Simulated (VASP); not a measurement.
# In2Bi (P6_3/mmc) in VASP: a series of runs

In2Bi is run at these levels: r2SCAN; tasks: single point.

Program: VASP 6.6.1. These are calculated values, not measurements. Logs are shortened: lines on timing, memory, paths and dates and some standing lists are left out, and cuts for length are marked.

### 1 The cell of the first run

The structure is hexagonal, space group P6_3/mmc (No. 194). The conventional cell has a = 5.510 Å, b = 5.510 Å, c = 6.485 Å, α = 90.00°, β = 90.00°, γ = 120.00°. Within 4.3 Å of In (site symmetry -3m) lie 8 In at 3.24 to 3.57 Å and 6 Bi at 3.57 Å. Within 4.2 Å of In (site symmetry -6m2) lie 5 Bi at 3.18 to 3.24 Å and 6 In at 3.57 Å. Within 4.2 Å of Bi (site symmetry -6m2) lie 11 In at 3.18 to 3.57 Å.

### 2 Single point, r2SCAN

The input, POSCAR:

```
In2Bi
1.0
    5.5102123635      0.0000000000      0.0000000000
   -2.7551061817      4.7719838870      0.0000000000
    0.0000000000      0.0000000000      6.4846882500
In Bi
4 2
Direct
    0.0000000000      0.0000000000      0.0000000000
    0.0000000000      0.0000000000      0.5000000000
    0.3333333333      0.6666666667      0.7500000000
    0.6666666667      0.3333333333      0.2500000000
    0.3333333333      0.6666666667      0.2500000000
    0.6666666667      0.3333333333      0.7500000000
```

The input, INCAR.step1:

```
PREC = Accurate
ENCUT = 550
ISMEAR = -1
SIGMA = 0.1
LREAL = F
LASPH = T
NELM = 120
NBANDS = 50
GGA = PE
ALGO = Normal
EDIFF = 1E-5
LWAVE = T
LCHARG = F
GGA_COMPAT = F
```

The input, INCAR.step2:

```
PREC = Accurate
ENCUT = 550
EDIFF = 1E-6
ISMEAR = -1
SIGMA = 0.1
LREAL = F
LASPH = T
NELM = 120
ALGO = Normal
ISIF = 2
LWAVE = F
LCHARG = F
METAGGA = R2SCAN
LMIXTAU = T
NBANDS = 50
ISTART = 1
GGA_COMPAT = F
```

The input, KPOINTS:

```
Automatic mesh
0
Gamma
  7 7 5
```

Potentials or basis: VASP PAW PBE potentials, release 64 (In_d, Bi_d).

Run with:

```bash
cat potpaw_PBE.64/In_d/POTCAR potpaw_PBE.64/Bi_d/POTCAR > POTCAR
cp INCAR.step1 INCAR
mpirun -np 1 vasp_std > vasp.out
cp INCAR.step2 INCAR
mpirun -np 1 vasp_std > vasp.out
```

OUTCAR:

```text
PREC = Accurate
   ENCUT = 550
   EDIFF = 1E-6
   ISMEAR = -1
   LREAL = F
   LASPH = T
   NELM = 120
   ISIF = 2
   METAGGA = R2SCAN
   ISTART = 1

 ion  position               nearest neighbor table
   1  0.000  0.000  0.000-   2 3.24   2 3.24   4 3.57   5 3.57   6 3.57   3 3.57   3 3.57   5 3.57
                             4 3.57   6 3.57   4 3.57   6 3.57   3 3.57   5 3.57
   2  0.000  0.000  0.500-   1 3.24   1 3.24   4 3.57   5 3.57   6 3.57   3 3.57   3 3.57   5 3.57
                             4 3.57   6 3.57   4 3.57   6 3.57   3 3.57   5 3.57
   3  0.333  0.667  0.750-   6 3.18   6 3.18   6 3.18   5 3.24   5 3.24   1 3.57   2 3.57   2 3.57
                             1 3.57   2 3.57   1 3.57
   4  0.667  0.333  0.250-   5 3.18   5 3.18   5 3.18   6 3.24   6 3.24   1 3.57   2 3.57   1 3.57
                             2 3.57   1 3.57   2 3.57
   5  0.333  0.667  0.250-   4 3.18   4 3.18   4 3.18   3 3.24   3 3.24   1 3.57   2 3.57   2 3.57
                             1 3.57   2 3.57   1 3.57
   6  0.667  0.333  0.750-   3 3.18   3 3.18   3 3.18   4 3.24   4 3.24   1 3.57   2 3.57   1 3.57
                             2 3.57   1 3.57   2 3.57

  LATTYP: Found a hexagonal cell.
 ALAT       =     5.5102123635
 C/A-ratio  =     1.1768490617

  Lattice vectors:

 A1 = (   5.5102123635,   0.0000000000,   0.0000000000)
 A2 = (  -2.7551061817,   4.7719838870,   0.0000000000)
 A3 = (   0.0000000000,   0.0000000000,   6.4846882500)

Analysis of symmetry for initial positions (statically):
=====================================================================
 Subroutine PRICEL returns:
 Original cell was already a primitive cell.

 Routine SETGRP: Setting up the symmetry group for a
 hexagonal supercell.

 Subroutine GETGRP returns: Found 24 space group operations
 (whereof 12 operations were pure point group operations)
 out of a pool of 24 trial point group operations.

The static configuration has the point symmetry D_3d.
 The point group associated with its full space group is D_6h.

Analysis of symmetry for dynamics (positions and initial velocities):
=====================================================================
 Subroutine PRICEL returns:
 Original cell was already a primitive cell.

 Routine SETGRP: Setting up the symmetry group for a
 hexagonal supercell.

 Subroutine GETGRP returns: Found 24 space group operations
 (whereof 12 operations were pure point group operations)
 out of a pool of 24 trial point group operations.

The dynamic configuration has the point symmetry D_3d.
 The point group associated with its full space group is D_6h.

 Subroutine INISYM returns: Found 24 space group operations
 (whereof 12 operations are pure point group operations),
 and found     1 'primitive' translations

----------------------------------------------------------------------------------------

                                     Primitive cell

  volume of cell :     170.5126

  direct lattice vectors                    reciprocal lattice vectors
     5.510212363  0.000000000  0.000000000     0.181481209  0.104778225  0.000000000
    -2.755106182  4.771983887  0.000000000     0.000000000  0.209556449  0.000000000
     0.000000000  0.000000000  6.484688250     0.000000000  0.000000000  0.154209418

  length of vectors
     5.510212363  5.510212363  6.484688250     0.209556449  0.209556449  0.154209418

  position of ions in fractional coordinates (direct lattice)
     0.000000000  0.000000000  0.000000000
     0.000000000  0.000000000  0.500000000
     0.333333333  0.666666667  0.750000000
     0.666666667  0.333333333  0.250000000
     0.333333333  0.666666667  0.250000000
     0.666666667  0.333333333  0.750000000

  ion indices of the primitive-cell ions
   primitive index   ion index
                 1           1
                 2           2
                 3           3
                 4           4
                 5           5
                 6           6

----------------------------------------------------------------------------------------

 KPOINTS: Automatic mesh

Automatic generation of k-mesh.
 Grid dimensions read from file:
 generate k-points for:    7    7    5

 Generating k-lattice:

  Cartesian coordinates                     Fractional coordinates (reciprocal lattice)
     0.025925887  0.014968318  0.000000000     0.142857143 -0.000000000  0.000000000
     0.000000000  0.029936636  0.000000000     0.000000000  0.142857143  0.000000000
     0.000000000  0.000000000  0.030841884     0.000000000  0.000000000  0.200000000

  Length of vectors
     0.029936636  0.029936636  0.030841884

  Shift w.r.t. Gamma in fractional coordinates (k-lattice)
     0.000000000  0.000000000  0.000000000

 Subroutine IBZKPT returns following result:
 ===========================================

 Found     24 irreducible k-points:

 Following reciprocal coordinates:
            Coordinates               Weight
  0.000000  0.000000  0.000000      1.000000
  0.142857 -0.000000  0.000000      6.000000
  0.285714  0.000000  0.000000      6.000000
  0.428571 -0.000000  0.000000      6.000000
  0.142857  0.142857  0.000000      6.000000
  0.285714  0.142857  0.000000     12.000000
[... 16 lines left out ...]
  0.428571  0.142857  0.400000     12.000000
  0.285714  0.285714  0.400000     12.000000
   k-points           NKPTS =     24   k-points in BZ     NKDIM =     24   number of bands    NBANDS=     50
   number of dos      NEDOS =    301   number of ions     NIONS =      6
   total plane-waves  NPLWV =  88200
   dimension x,y,z NGX =    42 NGY =   42 NGZ =   50
   dimension x,y,z NGXF=    84 NGYF=   84 NGZF=  100
   ions per type =               4   2
   NGX,Y,Z   is equivalent  to a cutoff of  12.67, 12.67, 12.82 a.u.
   NGXF,Y,Z  is equivalent  to a cutoff of  25.34, 25.34, 25.64 a.u.
 SYSTEM =  unknown system
   PREC   = accura    normal or accurate (medium, high low for compatibility)
   ISTART =      1    job   : 0-new  1-cont  2-samecut
   ICHARG =      0    charge: 1-file 2-atom 10-const
   ISPIN  =      1    spin polarized calculation?
   LNONCOLLINEAR =      F non collinear calculations
   LSORBIT =      F    spin-orbit coupling
   LASPH  =      T    aspherical Exc in radial PAW
   ENCUT  =  550.0 eV  40.42 Ry    6.36 a.u.  10.54 10.54 12.40*2*pi/ulx,y,z
   NELM   =    120;   NELMIN=  2; NELMDL=  0     # of ELM steps
   EDIFF  = 0.1E-05   stopping-criterion for ELM
   LREAL  =      F    real-space projection
   EDIFFG = 0.1E-04   stopping-criterion for IOM
   NSW    =      0    number of steps for IOM
   IBRION =     -1    ionic relax: 0-MD 1-quasi-New 2-CG
   NFREE  =      0    steps in history (QN), initial steepest desc. (CG)
   ISIF   =      2    stress and relaxation
   ISYM   =      2    0-nonsym 1-usesym 2-fastsym
   POTIM  = 0.5000    time-step for ionic-motion
   TEBEG  =    0.0;   TEEND  =   0.0 temperature during run
   PSTRESS=    0.0 pullay stress
   NELECT =      82.0000    total number of electrons
   NUPDOWN=      -1.0000    fix difference up-down
   EMIN   =  10.00;   EMAX   =-10.00  energy-range for DOS
   EFERMI =   0.00;   METHOD = LEGACY
   ISMEAR =    -1;   SIGMA  =   0.10  broadening in eV -4-tet -1-fermi 0-gaus
   EFERMI_NEDOS =   21; number of points for ismear=-14 and -15
   IALGO  =     38    algorithm
   IMIX   =      4    mixing-type and parameters
     AMIX     =   0.40;   BMIX     =  1.00
     AMIX_MAG =   1.60;   BMIX_MAG =  1.00
  volume/ion in A,a.u.               =      28.42       191.78
  Fermi-wavevector in a.u.,A,eV,Ry     =   1.282608  2.423778 22.382720  1.645084
  Thomas-Fermi vector in A             =   2.414910
   LORBIT       =      0    0 simple, 1 ext, 2 COOP (PROOUT), +10 PAW based schemes
   METAGGA = R2SCAN    functional components
   LHFCALC =     F    Hartree Fock is set to
   AEXX    =    0.0000 exact exchange contribution
   IVDW    =     0    specifies the selected vdW correction
   LEPSILON=     F    determine dielectric tensor
   LRPA    =     F    only Hartree local field effects (RPA)
 non-spin polarized calculation
  energy-cutoff  :      550.00
  volume of cell :      170.51
 maximum number of plane-waves:      5011
 NGX is ok and might be reduce to    42
   NGX = 21   NGY = 21   NGZ = 25

 number of electron      82.0000000 magnetization

 Free energy of the ion-electron system (eV)
  ---------------------------------------------------
  ext. energy  EPLUGINS =         0.00000000
  ---------------------------------------------------
  free energy    TOTEN  =      -207.18731881 eV

  energy without entropy =     -207.08084231  energy(sigma->0) =     -207.13408056

 E-fermi :   7.3215     XC(G=0): -10.8865

 val. band max:        7.3169654860   @ k =   0.1429  -0.0000   0.2000
 cond. band min:       7.3385886083   @ k =   0.2857   0.1429   0.4000
 fundamental gap:      0.0216231223
 Fermi energy:         7.3215463260

 k-point     1 :       0.0000    0.0000    0.0000
  band No.  band energies     occupation
      1     -15.9818      2.00000
      2     -15.9818      2.00000
      3     -15.9814      2.00000
      4     -15.9814      2.00000
      5     -15.9673      2.00000
      6     -15.9634      2.00000
[... 42 lines left out ...]
     49      10.1640      0.00000
     50      12.0014      0.00000

 k-point     2 :       0.1429   -0.0000    0.0000
  band No.  band energies     occupation
      1     -15.9825      2.00000
      2     -15.9821      2.00000
      3     -15.9813      2.00000
      4     -15.9809      2.00000
      5     -15.9668      2.00000
      6     -15.9633      2.00000
[... 42 lines left out ...]
     49      11.1286      0.00000
     50      12.1045      0.00000

 k-point     3 :       0.2857    0.0000    0.0000
  band No.  band energies     occupation
      1     -15.9838      2.00000
      2     -15.9823      2.00000
      3     -15.9814      2.00000
      4     -15.9803      2.00000
      5     -15.9657      2.00000
      6     -15.9632      2.00000
[... 1102 lines left out ...]
     49      11.7841      0.00000
     50      12.1435      0.00000

 k-point    24 :       0.2857    0.2857    0.4000
  band No.  band energies     occupation
      1     -15.9831      2.00000
      2     -15.9821      2.00000
      3     -15.9816      2.00000
      4     -15.9815      2.00000
      5     -15.9626      2.00000
      6     -15.9625      2.00000
[... 42 lines left out ...]
     49      12.4524      0.00000
     50      12.6368      0.00000

------------------------ aborting loop because EDIFF is reached ----------------------------------------

  FORCE on cell =-STRESS in cart. coord.  units (eV):
  Direction    XX          YY          ZZ          XY          YZ          ZX
  --------------------------------------------------------------------------------------
  -------------------------------------------------------------------------------------
  Total        0.9151835      0.9151835      0.8345763      0.0000000     -0.0000000     -0.0000000
  in kB        8.5992848      8.5992848      7.8418807      0.0000000     -0.0000000     -0.0000000
  external PRESSURE =       8.3468168 kB  Pullay stress =       0.0000000 kB

 VOLUME and BASIS-vectors are now :
 -----------------------------------------------------------------------------
  energy-cutoff  :      550.00
  volume of cell :      170.51
      direct lattice vectors                 reciprocal lattice vectors
     5.510212363  0.000000000  0.000000000     0.181481209  0.104778225  0.000000000
    -2.755106182  4.771983887  0.000000000     0.000000000  0.209556449  0.000000000
     0.000000000  0.000000000  6.484688250     0.000000000  0.000000000  0.154209418

 POSITION                                       TOTAL-FORCE (eV/Angst)
 -----------------------------------------------------------------------------------
      0.00000      0.00000      0.00000        -0.000000      0.000000      0.000000
      0.00000      0.00000      3.24234        -0.000000      0.000000      0.000000
     -0.00000      3.18132      4.86352         0.000000      0.000000      0.000000
      2.75511      1.59066      1.62117         0.000000     -0.000000      0.000000
     -0.00000      3.18132      1.62117         0.000000     -0.000000      0.000000
      2.75511      1.59066      4.86352        -0.000000      0.000000      0.000000
 -----------------------------------------------------------------------------------
    total drift:                                0.000000     -0.000000      0.000000

  FREE ENERGIE OF THE ION-ELECTRON SYSTEM (eV)
  ---------------------------------------------------
  free  energy   TOTEN  =      -207.1873188052 eV

  energy  without entropy=     -207.0808423110  energy(sigma->0) =     -207.13408056
```

Run time: 5.7 min. Hardware: 1 thread of Intel Xeon 6975P-C (Granite Rapids), shared host; peak memory 0.42 GiB.

What came out:

```yaml
Free_energy: -207.1873 eV
Pressure: 0.8 GPa
Band_gap_on_the_k_mesh: zero (bands 41 and 42 overlap by 1.74 eV)
```

Stress tensor (GPa, compression positive):
```
0.86 0.00 0.00
0.00 0.86 0.00
0.00 0.00 0.78
```

Caveat: the PAW data sets were made with another functional, which shifts forces and pressure a little; spin-orbit coupling is left out, which moves the levels of the heavy elements.

### 3 Single point, r2SCAN

This run uses another cell than the first one, of 29.00 Å³/atom.

POSCAR: that of step 2 with these lines changed.

```diff
@@ -2,5 +2,5 @@
 1.0
-    5.5102123635      0.0000000000      0.0000000000
-   -2.7551061817      4.7719838870      0.0000000000
-    0.0000000000      0.0000000000      6.4846882500
+    5.5474446552      0.0000000000      0.0000000000
+   -2.7737223276      4.8042279975      0.0000000000
+    0.0000000000      0.0000000000      6.5285050438
 In Bi
```

The input, INCAR.step1:

```
SYSTEM = In2Bi
PREC = Accurate
ENCUT = 550
ISMEAR = -1
SIGMA = 0.1
LREAL = .False.
LASPH = .True.
NELM = 120
NBANDS = 50
GGA = PE
ALGO = Normal
EDIFF = 1E-5
LWAVE = .True.
LCHARG = .False.
GGA_COMPAT = .False.
```

The input, INCAR.step2:

```
SYSTEM = In2Bi
PREC = Accurate
ENCUT = 550
EDIFF = 1E-6
ISMEAR = -1
SIGMA = 0.1
LREAL = .False.
LASPH = .True.
NELM = 120
ALGO = Normal
ISIF = 2
LWAVE = .False.
LCHARG = .True.
METAGGA = R2SCAN
LMIXTAU = .True.
LELF = .True.
LVHAR = .True.
NBANDS = 50
ISTART = 1
GGA_COMPAT = .False.
```

The input, KPOINTS:

```
Automatic mesh
0
Gamma
  7 7 5
  0 0 0
```

Potentials or basis: VASP PAW PBE potentials, release 64 (In_d, Bi_d).

Run with:

```bash
cat potpaw_PBE.64/In_d/POTCAR potpaw_PBE.64/Bi_d/POTCAR > POTCAR
cp INCAR.step1 INCAR
mpirun -np 1 vasp_std > vasp.out
cp INCAR.step2 INCAR
mpirun -np 1 vasp_std > vasp.out
```

Wall time 6 min (1 thread of Intel Xeon 6975P-C (Granite Rapids), shared host); peak memory 0.43 GiB.

It converged, with:

```
Free energy            : -207.1979 eV
Pressure               : 0.0 GPa
Band gap on the k mesh : zero (bands 41 and 42 overlap by 1.72 eV)
```

Levels at points of the mesh, in eV from the Fermi level:
```
           k point  band 37  band 38  band 39  band 40  band 41  band 42  band 43  band 44  band 45  band 46
(0.00, 0.00, 0.00)    -2.49    -1.96    -1.79    -1.79    -0.76    -0.05    -0.03    -0.03     0.28     2.42
```

Caveat: the PAW data sets were made with another functional, which shifts forces and pressure a little; spin-orbit coupling is left out, which moves the levels of the heavy elements.

The gap in the log of VASP goes by the Fermi energy; the results here count the filled bands.